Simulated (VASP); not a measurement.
# BN (Qingsongite) (R3m) in VASP: a series of runs, part 2 of 2

VASP 6.6.1.

## (3) Single point, LDA (biaxial strain +0.5%)

Input file INCAR:

```
PREC = Accurate
ENCUT = 520
EDIFF = 1E-6
ISMEAR = 0
SIGMA = 0.01
LREAL = F
LASPH = T
NELM = 60
ALGO = Normal
ISIF = 2
LWAVE = F
LCHARG = F
GGA = CA
NBANDS = 11
LUSENCCL = F
```

Input file KPOINTS:

```
regular mesh
0
Gamma
  8 8 8
```

Input file POSCAR:

```
BN
1.0
   -1.2844859874     -0.7415983323      2.0856632980
    1.2844859874     -0.7415983323      2.0856632980
    0.0000000000      1.4831966596      2.0856632998
B N
1 1
Direct
    0.0000085969      0.0000085969      0.0000085969
    0.7499914031      0.7499914031      0.7499914031
```

Potentials or basis: VASP PAW LDA potentials, release 64 (B, N).

Command:

```bash
$ cat potpaw_LDA.64/B/POTCAR potpaw_LDA.64/N/POTCAR > POTCAR
$ mpirun -np 1 vasp_std > vasp.out
```

OUTCAR:

```text
PREC = Accurate
   ENCUT = 520
   EDIFF = 1E-6
   ISMEAR = 0
   LREAL = F
   LASPH = T
   NELM = 60
   ISIF = 2
   GGA = CA

 ion  position               nearest neighbor table
   1  0.000  0.000  0.000-   2 1.56   2 1.57   2 1.57   2 1.57
   2  0.750  0.750  0.750-   1 1.56   1 1.57   1 1.57   1 1.57

  LATTYP: Found a trigonal (rhomboedric) cell.
 ALAT       =     2.5592701559
 COS(alpha) =     0.4962019610

  Lattice vectors:

 A1 = (  -1.2844859874,  -0.7415983323,   2.0856632980)
 A2 = (   1.2844859874,  -0.7415983323,   2.0856632980)
 A3 = (   0.0000000000,   1.4831966596,   2.0856632998)

Analysis of symmetry for initial positions (statically):
=====================================================================
 Subroutine PRICEL returns:
 Original cell was already a primitive cell.

 Routine SETGRP: Setting up the symmetry group for a
 trigonal (rhombohedral) supercell.

 Subroutine GETGRP returns: Found  6 space group operations
 (whereof  6 operations were pure point group operations)
 out of a pool of 12 trial point group operations.

The static configuration has the point symmetry C_3v.

Analysis of symmetry for dynamics (positions and initial velocities):
=====================================================================
 Subroutine PRICEL returns:
 Original cell was already a primitive cell.

 Routine SETGRP: Setting up the symmetry group for a
 trigonal (rhombohedral) supercell.

 Subroutine GETGRP returns: Found  6 space group operations
 (whereof  6 operations were pure point group operations)
 out of a pool of 12 trial point group operations.

The dynamic configuration has the point symmetry C_3v.

 Subroutine INISYM returns: Found  6 space group operations
 (whereof  6 operations are pure point group operations),
 and found     1 'primitive' translations

----------------------------------------------------------------------------------------

                                     Primitive cell

  volume of cell :      11.9205

[... 117 lines left out ...]
   LEPSILON=     F    determine dielectric tensor
   LRPA    =     F    only Hartree local field effects (RPA)
 non-spin polarized calculation
 Gauss-broadening in eV      SIGMA  =   0.01
  energy-cutoff  :      520.00
  volume of cell :       11.92
 maximum number of plane-waves:       332
   NGX =  9   NGY =  9   NGZ =  9

 number of electron       8.0000000 magnetization

 Free energy of the ion-electron system (eV)
  ---------------------------------------------------
  ext. energy  EPLUGINS =         0.00000000
  ---------------------------------------------------
  free energy    TOTEN  =       -19.39566133 eV

  energy without entropy =      -19.39566133  energy(sigma->0) =      -19.39566133

 E-fermi :   7.4269     XC(G=0): -13.0602

 val. band max:        7.2880137160   @ k =   0.0000   0.0000   0.0000
 cond. band min:      11.6049806196   @ k =   0.5000   0.5000   0.0000
 fundamental gap:      4.3169669036
 Fermi energy:         7.4268725423

 k-point     1 :       0.0000    0.0000    0.0000
  band No.  band energies     occupation
      1     -12.6915      2.00000
      2       7.2659      2.00000
      3       7.2659      2.00000
      4       7.2880      2.00000
      5      15.8629      0.00000
      6      15.8629      0.00000
      7      16.0029      0.00000
      8      17.5750      0.00000
      9      31.5885      0.00000
     10      34.9476      0.00000
     11      34.9476      0.00000
[... 309 lines left out ...]
 k-point    24 :       0.3750    0.1250    0.1250
  band No.  band energies     occupation
      1     -10.4008      2.00000
      2       0.7567      2.00000
      3       4.1662      2.00000
      4       6.0924      2.00000
      5      17.6712      0.00000
      6      17.6761      0.00000
      7      18.0706      0.00000
      8      20.9559      0.00000
      9      28.7834      0.00000
     10      29.3004      0.00000
     11      33.6466      0.00000

 [... further k-points ...]

------------------------ aborting loop because EDIFF is reached ----------------------------------------

  FORCE on cell =-STRESS in cart. coord.  units (eV):
  Direction    XX          YY          ZZ          XY          YZ          ZX
  --------------------------------------------------------------------------------------
  -------------------------------------------------------------------------------------
  Total       -1.1187517     -1.1187517     -0.7485542      0.0000000     -0.0000000     -0.0000000
  in kB     -150.3663713   -150.3663713   -100.6097978      0.0000000     -0.0000000     -0.0000000
  external PRESSURE =    -133.7808468 kB  Pullay stress =       0.0000000 kB

 VOLUME and BASIS-vectors are now :
 -----------------------------------------------------------------------------
  energy-cutoff  :      520.00
  volume of cell :       11.92
      direct lattice vectors                 reciprocal lattice vectors
    -1.284485987 -0.741598332  2.085663298    -0.389260766 -0.224739808  0.159821258
     1.284485987 -0.741598332  2.085663298     0.389260766 -0.224739808  0.159821258
     0.000000000  1.483196660  2.085663300     0.000000000  0.449479616  0.159821259

 POSITION                                       TOTAL-FORCE (eV/Angst)
 -----------------------------------------------------------------------------------
      0.00000     -0.00000      0.00005         0.000000     -0.000000      0.006034
      0.00000     -0.00000      4.69269         0.000000      0.000000     -0.006034
 -----------------------------------------------------------------------------------
    total drift:                               -0.000000     -0.000000     -0.000084

  FREE ENERGIE OF THE ION-ELECTRON SYSTEM (eV)
  ---------------------------------------------------
  free  energy   TOTEN  =       -19.3956613316 eV

  energy  without entropy=      -19.3956613316  energy(sigma->0) =      -19.39566133
```

OSZICAR:

```text
N       E                     dE             d eps       ncg     rms          rms(c)
DAV:   1     0.668633533130E+01    0.66863E+01   -0.50337E+03  1462   0.726E+02
DAV:   2    -0.200670626401E+02   -0.26753E+02   -0.25813E+02  1739   0.149E+02
DAV:   3    -0.205091815204E+02   -0.44212E+00   -0.44102E+00  1694   0.157E+01
DAV:   4    -0.205096355766E+02   -0.45406E-03   -0.45405E-03  1514   0.636E-01
DAV:   5    -0.205096360131E+02   -0.43652E-06   -0.43652E-06  1655   0.186E-02    0.645E+00
DAV:   6    -0.195321670251E+02    0.97747E+00   -0.32722E+00  1433   0.101E+01    0.305E+00
DAV:   7    -0.194272611599E+02    0.10491E+00   -0.77710E-02  1637   0.229E+00    0.176E+00
DAV:   8    -0.193958346369E+02    0.31427E-01   -0.44036E-02  1583   0.142E+00    0.172E-01
DAV:   9    -0.193956773855E+02    0.15725E-03   -0.93903E-04  1574   0.260E-01    0.816E-02
DAV:  10    -0.193956608444E+02    0.16541E-04   -0.47970E-05  1592   0.635E-02    0.143E-02
DAV:  11    -0.193956613316E+02   -0.48722E-06   -0.11940E-06  1037   0.774E-03
   1 F= -.19395661E+02 E0= -.19395661E+02  d E =-.200667E-88
```

stdout:

```text
Offloading initialized ...    1 GPUs detected
 POSCAR found type information on POSCAR B N
 POSCAR found :  2 types and       2 ions
 scaLAPACK will be used selectively (only on CPU)
 LDA part: xc-table for (Slater(with rela. corr.)+CA(PZ))
 , standard interpolation
 POSCAR, INCAR and KPOINTS ok, starting setup
 FFT: planning ... GRIDC
 FFT: planning ... GRID_SOFT
 FFT: planning ... GRID
 WAVECAR not read
 entering main loop
```

Wall time 57 s (1 × NVIDIA H100 80GB with 1 thread of AMD EPYC 7R13 (Zen 3), shared host); peak memory 1.2 GiB.

Results:

| Item | Value |
| --- | --- |
| Free energy | -19.3957 eV |
| Pressure | -13.4 GPa |
| Largest force | 0.006 eV/Å |
| Band gap on the k mesh | 4.32 eV, indirect (least direct gap 8.57 eV) |

Forces in eV/Å, atoms in the order of the input:
```
B    0.000  0.000  0.006
N    0.000  0.000 -0.006
```

Stress tensor (GPa, compression positive):
```
-15.04   0.00   0.00
  0.00 -15.04   0.00
  0.00   0.00 -10.06
```
